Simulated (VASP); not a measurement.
# Si (Imma) in VASP: a series of runs

The runs below take Si through single point, with PBE.

All numbers are computed with VASP 6.6.1; they aren't measurements. Logs are shortened: lines on timing, memory, paths and dates and some standing lists are left out, and cuts for length are marked.

## 1. The cell of the first run

Symmetry: Imma, No. 74, orthorhombic system. Conventional cell: a = 3.844 Å, b = 3.892 Å, c = 5.470 Å, α = 90.00°, β = 90.00°, γ = 90.00°. Si (site symmetry mm2) has 4 Si at 2.36 to 2.38 Å within 3.1 Å.

## 2. Single point, PBE (strain +0.0125 x Voigt [0, 0, 0, 1, 0, 0])

INCAR

```
PREC = Accurate ; ENCUT = 520
EDIFF = 1E-7 ; ISMEAR = 0
SIGMA = 0.05 ; LREAL = F
LASPH = T ; NELM = 100
ALGO = Normal ; ISIF = 2
LWAVE = F ; LCHARG = F
GGA = PE ; NBANDS = 11
```

KPOINTS

```
regular mesh
0
Gamma
  8 8 8
```

POSCAR

```
Si
1.0
    0.0000000000      2.7519741996      2.7519741996
    2.7348811921      0.0170930075      2.7348811921
    2.7348811921      2.7348811921      0.0170930075
Si
2
Direct
    0.5000000000      0.5000000000      0.5000000000
    0.7500000000      0.7500000000      0.7500000000
```

Potentials or basis: VASP PAW PBE potentials, release 64 (Si).

The run is started by

```console
$ cat potpaw_PBE.64/Si/POTCAR > POTCAR
$ mpirun -np 1 vasp_std > vasp.out
```

OUTCAR:

```text
PREC = Accurate
   ENCUT = 520
   EDIFF = 1E-7
   ISMEAR = 0
   LREAL = F
   LASPH = T
   NELM = 100
   ISIF = 2
   GGA = PE

 ion  position               nearest neighbor table
   1  0.500  0.500  0.500-   2 2.36   2 2.36   2 2.38   2 2.38
   2  0.750  0.750  0.750-   1 2.36   1 2.36   1 2.38   1 2.38

  LATTYP: Found a body centered orthorhombic cell.
 ALAT       =     3.8435329103
 B/A-ratio  =     1.0125786164
 C/A-ratio  =     1.4231079873

  Lattice vectors:

 A1 = (  -2.7348811921,   2.7348811921,   0.0170930075)
 A2 = (  -2.7348811921,  -2.7348811921,  -0.0170930075)
 A3 = (   2.7348811921,   0.0170930075,   2.7348811921)

Analysis of symmetry for initial positions (statically):
=====================================================================
 Subroutine PRICEL returns:
 Original cell was already a primitive cell.

 Routine SETGRP: Setting up the symmetry group for a
 body centered orthorhombic supercell.

 Subroutine GETGRP returns: Found  8 space group operations
 (whereof  4 operations were pure point group operations)
 out of a pool of  8 trial point group operations.

The static configuration has the point symmetry C_2v.
 The point group associated with its full space group is D_2h.

Analysis of symmetry for dynamics (positions and initial velocities):
=====================================================================
 Subroutine PRICEL returns:
 Original cell was already a primitive cell.

 Routine SETGRP: Setting up the symmetry group for a
 body centered orthorhombic supercell.

 Subroutine GETGRP returns: Found  8 space group operations
 (whereof  4 operations were pure point group operations)
 out of a pool of  8 trial point group operations.

The dynamic configuration has the point symmetry C_2v.
 The point group associated with its full space group is D_2h.

 Subroutine INISYM returns: Found  8 space group operations
 (whereof  4 operations are pure point group operations),
 and found     1 'primitive' translations

----------------------------------------------------------------------------------------

                                     Primitive cell

  volume of cell :      40.9099

  direct lattice vectors                    reciprocal lattice vectors
     0.000000000  2.751974200  2.751974200    -0.182823298  0.181687750  0.181687750
     2.734881192  0.017093008  2.734881192     0.182823298 -0.183973130  0.183973130
     2.734881192  2.734881192  0.017093008     0.182823298  0.183973130 -0.183973130

  length of vectors
     3.891879236  3.867743844  3.867743844     0.315349386  0.317988339  0.317988339

  position of ions in fractional coordinates (direct lattice)
     0.500000000  0.500000000  0.500000000
     0.750000000  0.750000000  0.750000000

  ion indices of the primitive-cell ions
   primitive index   ion index
                 1           1
                 2           2

----------------------------------------------------------------------------------------

 KPOINTS: regular mesh

Automatic generation of k-mesh.
 Grid dimensions read from file:
 generate k-points for:    8    8    8

 Generating k-lattice:

  Cartesian coordinates                     Fractional coordinates (reciprocal lattice)
    -0.022852912  0.022710969  0.022710969     0.125000000  0.000000000  0.000000000
     0.022852912 -0.022996641  0.022996641     0.000000000  0.125000000  0.000000000
     0.022852912  0.022996641 -0.022996641     0.000000000  0.000000000  0.125000000

  Length of vectors
     0.039418673  0.039748542  0.039748542

  Shift w.r.t. Gamma in fractional coordinates (k-lattice)
     0.000000000  0.000000000  0.000000000

 Subroutine IBZKPT returns following result:
 ===========================================

 Found     95 irreducible k-points:

 Following reciprocal coordinates:
            Coordinates               Weight
  0.000000  0.000000  0.000000      1.000000
  0.125000  0.000000  0.000000      4.000000
  0.250000  0.000000  0.000000      4.000000
  0.375000  0.000000  0.000000      4.000000
  0.500000  0.000000  0.000000      2.000000
  0.000000  0.125000  0.000000      4.000000
[... 16 lines left out ...]
  0.125000  0.375000  0.000000      8.000000
  0.250000  0.375000  0.000000      8.000000
 [... further k-points ...]
   k-points           NKPTS =     95   k-points in BZ     NKDIM =     95   number of bands    NBANDS=     11
   number of dos      NEDOS =    301   number of ions     NIONS =      2
   total plane-waves  NPLWV =  27000
   dimension x,y,z NGX =    30 NGY =   30 NGZ =   30
   dimension x,y,z NGXF=    60 NGYF=   60 NGZF=   60
   ions per type =               2
   NGX,Y,Z   is equivalent  to a cutoff of  12.81, 12.89, 12.89 a.u.
   NGXF,Y,Z  is equivalent  to a cutoff of  25.63, 25.79, 25.79 a.u.
 SYSTEM =  unknown system
   PREC   = accura    normal or accurate (medium, high low for compatibility)
   ISTART =      0    job   : 0-new  1-cont  2-samecut
   ICHARG =      2    charge: 1-file 2-atom 10-const
   ISPIN  =      1    spin polarized calculation?
   LNONCOLLINEAR =      F non collinear calculations
   LSORBIT =      F    spin-orbit coupling
   LASPH  =      T    aspherical Exc in radial PAW
   ENCUT  =  520.0 eV  38.22 Ry    6.18 a.u.   7.24  7.19  7.19*2*pi/ulx,y,z
   NELM   =    100;   NELMIN=  2; NELMDL= -5     # of ELM steps
   EDIFF  = 0.1E-06   stopping-criterion for ELM
   LREAL  =      F    real-space projection
   EDIFFG = 0.1E-05   stopping-criterion for IOM
   NSW    =      0    number of steps for IOM
   IBRION =     -1    ionic relax: 0-MD 1-quasi-New 2-CG
   NFREE  =      0    steps in history (QN), initial steepest desc. (CG)
   ISIF   =      2    stress and relaxation
   ISYM   =      2    0-nonsym 1-usesym 2-fastsym
   POTIM  = 0.5000    time-step for ionic-motion
   TEBEG  =    0.0;   TEEND  =   0.0 temperature during run
   PSTRESS=    0.0 pullay stress
   NELECT =       8.0000    total number of electrons
   NUPDOWN=      -1.0000    fix difference up-down
   EMIN   =  10.00;   EMAX   =-10.00  energy-range for DOS
   EFERMI =   0.00;   METHOD = LEGACY
   ISMEAR =     0;   SIGMA  =   0.05  broadening in eV -4-tet -1-fermi 0-gaus
   EFERMI_NEDOS =   21; number of points for ismear=-14 and -15
   IALGO  =     38    algorithm
   IMIX   =      4    mixing-type and parameters
     AMIX     =   0.40;   BMIX     =  1.00
     AMIX_MAG =   1.60;   BMIX_MAG =  1.00
  volume/ion in A,a.u.               =      20.45       138.04
  Fermi-wavevector in a.u.,A,eV,Ry     =   0.950230  1.795674 12.285201  0.902937
  Thomas-Fermi vector in A             =   2.078587
   LORBIT       =      0    0 simple, 1 ext, 2 COOP (PROOUT), +10 PAW based schemes
   GGA     = PE    functional components
   LHFCALC =     F    Hartree Fock is set to
   AEXX    =    0.0000 exact exchange contribution
   IVDW    =     0    specifies the selected vdW correction
   LEPSILON=     F    determine dielectric tensor
   LRPA    =     F    only Hartree local field effects (RPA)
 non-spin polarized calculation
 Gauss-broadening in eV      SIGMA  =   0.05
  energy-cutoff  :      520.00
  volume of cell :       40.91
 maximum number of plane-waves:      1117
 NGX is ok and might be reduce to    30
   NGX = 15   NGY = 15   NGZ = 15

 number of electron       8.0000001 magnetization

 Free energy of the ion-electron system (eV)
  ---------------------------------------------------
  ext. energy  EPLUGINS =         0.00000000
  ---------------------------------------------------
  free energy    TOTEN  =       -10.84410841 eV

  energy without entropy =      -10.84410841  energy(sigma->0) =      -10.84410841

 E-fermi :   5.9075     XC(G=0):  -9.3243

 val. band max:        5.6263329406   @ k =   0.0000   0.0000   0.0000
 cond. band min:       6.2600091515   @ k =   0.0000   0.3750   0.3750
 fundamental gap:      0.6336762108
 Fermi energy:         5.9075059260

 k-point     1 :       0.0000    0.0000    0.0000
  band No.  band energies     occupation
      1      -6.1994      2.00000
      2       5.5993      2.00000
      3       5.6111      2.00000
      4       5.6263      2.00000
      5       8.0754      0.00000
      6       8.1421      0.00000
      7       8.2625      0.00000
      8       8.7667      0.00000
      9      13.3208      0.00000
     10      13.3222      0.00000
     11      13.4899      0.00000

 k-point     2 :       0.1250    0.0000    0.0000
  band No.  band energies     occupation
      1      -6.0014      2.00000
      2       3.9918      2.00000
      3       5.3339      2.00000
      4       5.3516      2.00000
      5       8.0726      0.00000
      6       8.5470      0.00000
      7       8.6650      0.00000
      8      10.1011      0.00000
      9      12.8504      0.00000
     10      12.8779      0.00000
     11      14.2479      0.00000

 k-point     3 :       0.2500    0.0000    0.0000
  band No.  band energies     occupation
      1      -5.4245      2.00000
      2       1.7021      2.00000
      3       4.8855      2.00000
      4       4.8946      2.00000
      5       7.6162      0.00000
      6       9.0519      0.00000
      7       9.1683      0.00000
      8      12.3343      0.00000
      9      12.7956      0.00000
     10      12.8587      0.00000
     11      14.5600      0.00000

 k-point     4 :       0.3750    0.0000    0.0000
  band No.  band energies     occupation
      1      -4.5649      2.00000
      2      -0.2642      2.00000
      3       4.5722      2.00000
      4       4.5729      2.00000
      5       7.2598      0.00000
      6       9.0270      0.00000
      7       9.1350      0.00000
      8      13.4742      0.00000
      9      14.0947      0.00000
     10      14.2118      0.00000
     11      15.1267      0.00000

 k-point     5 :       0.5000    0.0000    0.0000
  band No.  band energies     occupation
      1      -3.9629      2.00000
      2      -1.2433      2.00000
      3       4.4611      2.00000
      4       4.4659      2.00000
      5       7.1338      0.00000
      6       8.9285      0.00000
      7       9.0357      0.00000
      8      13.3518      0.00000
      9      16.0260      0.00000
     10      16.1608      0.00000
     11      16.6141      0.00000
[... 211 lines left out ...]
 k-point    21 :      -0.1250    0.2500   -0.0000
  band No.  band energies     occupation
      1      -4.9655      2.00000
      2       1.0527      2.00000
      3       3.3153      2.00000
      4       4.8373      2.00000
      5       8.2317      0.00000
      6       9.2837      0.00000
      7       9.4299      0.00000
      8      11.8428      0.00000
      9      12.1054      0.00000
     10      15.3015      0.00000
     11      15.5310      0.00000

 k-point    22 :       0.0000    0.3750    0.0000
  band No.  band energies     occupation
      1      -4.5168      2.00000
      2      -0.2491      2.00000
      3       4.5159      2.00000
      4       4.5191      2.00000
      5       7.1495      0.00000
      6       8.9967      0.00000
      7       9.1036      0.00000
      8      13.4173      0.00000
      9      14.0887      0.00000
     10      14.1935      0.00000
     11      15.1338      0.00000

 k-point    23 :       0.1250    0.3750    0.0000
  band No.  band energies     occupation
      1      -4.6538      2.00000
      2       0.3873      2.00000
      3       3.8017      2.00000
      4       4.0407      2.00000
      5       7.8137      0.00000
      6       9.1256      0.00000
      7      10.0556      0.00000
      8      10.9999      0.00000
      9      14.8135      0.00000
     10      14.9258      0.00000
     11      15.4410      0.00000

 k-point    24 :       0.2500    0.3750    0.0000
  band No.  band energies     occupation
      1      -4.4293      2.00000
      2       0.6837      2.00000
      3       3.0196      2.00000
      4       3.4445      2.00000
      5       6.9735      0.00000
      6       8.4825      0.00000
      7      11.4429      0.00000
      8      11.8081      0.00000
      9      15.4964      0.00000
     10      15.6749      0.00000
     11      17.1316      0.00000

 [... further k-points ...]
[... 5 lines left out ...]
  --------------------------------------------------------------------------------------
  -------------------------------------------------------------------------------------
  Total       -0.0097856     -0.0083017     -0.0083017     -0.0000000     -0.3160437      0.0000000
  in kB       -0.3832383     -0.3251235     -0.3251235     -0.0000000    -12.3773976      0.0000000
  external PRESSURE =      -0.3444951 kB  Pullay stress =       0.0000000 kB

 VOLUME and BASIS-vectors are now :
 -----------------------------------------------------------------------------
  energy-cutoff  :      520.00
  volume of cell :       40.91
      direct lattice vectors                 reciprocal lattice vectors
     0.000000000  2.751974200  2.751974200    -0.182823298  0.181687750  0.181687750
     2.734881192  0.017093008  2.734881192     0.182823298 -0.183973130  0.183973130
     2.734881192  2.734881192  0.017093008     0.182823298  0.183973130 -0.183973130

 POSITION                                       TOTAL-FORCE (eV/Angst)
 -----------------------------------------------------------------------------------
      2.73488      2.75197      2.75197         0.112255      0.000000      0.000000
      4.10232      4.12796      4.12796        -0.112255     -0.000000     -0.000000
 -----------------------------------------------------------------------------------
    total drift:                                0.000000     -0.000000     -0.000000

  FREE ENERGIE OF THE ION-ELECTRON SYSTEM (eV)
  ---------------------------------------------------
  free  energy   TOTEN  =       -10.8441084056 eV

  energy  without entropy=      -10.8441084056  energy(sigma->0) =      -10.84410841
```

It used 31 s of CPU time on 1 thread of AMD EPYC 7R13 Processor (Zen 3), with other jobs on the host.

Results:

```yaml
Free_energy: -10.8441 eV
Pressure: 0.0 GPa
Largest_force: 0.112 eV/Å
Band_gap_on_the_k_mesh: 0.63 eV, indirect (least direct gap 2.45 eV)
```

Forces on the atoms (eV/Å):
```
Si   0.112  0.000  0.000
Si  -0.112  0.000  0.000
```

Stress tensor (GPa, compression positive):
```
-0.04  0.00  0.00
 0.00 -0.03 -1.24
 0.00 -1.24 -0.03
```

Levels at points of the mesh, in eV from the valence-band top:
```tsv
k point	band 1	band 2	band 3	band 4	band 5	band 6	band 7	band 8	band 9
(0.00, 0.00, 0.00)	-11.83	-0.03	-0.02	0.00	2.45	2.52	2.64	3.14	7.69
(0.50, 0.00, 0.00)	-9.59	-6.87	-1.17	-1.16	1.51	3.30	3.41	7.73	10.40
(0.00, 0.50, 0.00)	-9.51	-6.89	-1.22	-1.22	1.39	3.26	3.37	7.65	10.43
(0.50, 0.50, 0.00)	-7.76	-7.76	-2.81	-2.81	0.74	0.74	9.91	9.91	10.89
(0.00, 0.50, 0.50)	-7.81	-7.71	-2.87	-2.74	0.67	0.81	9.88	9.95	10.89
```

Caveat: the cell differs from its parent crystal (strain +0.0125 x Voigt [0, 0, 0, 1, 0, 0]).

[end of part 1 of 2]
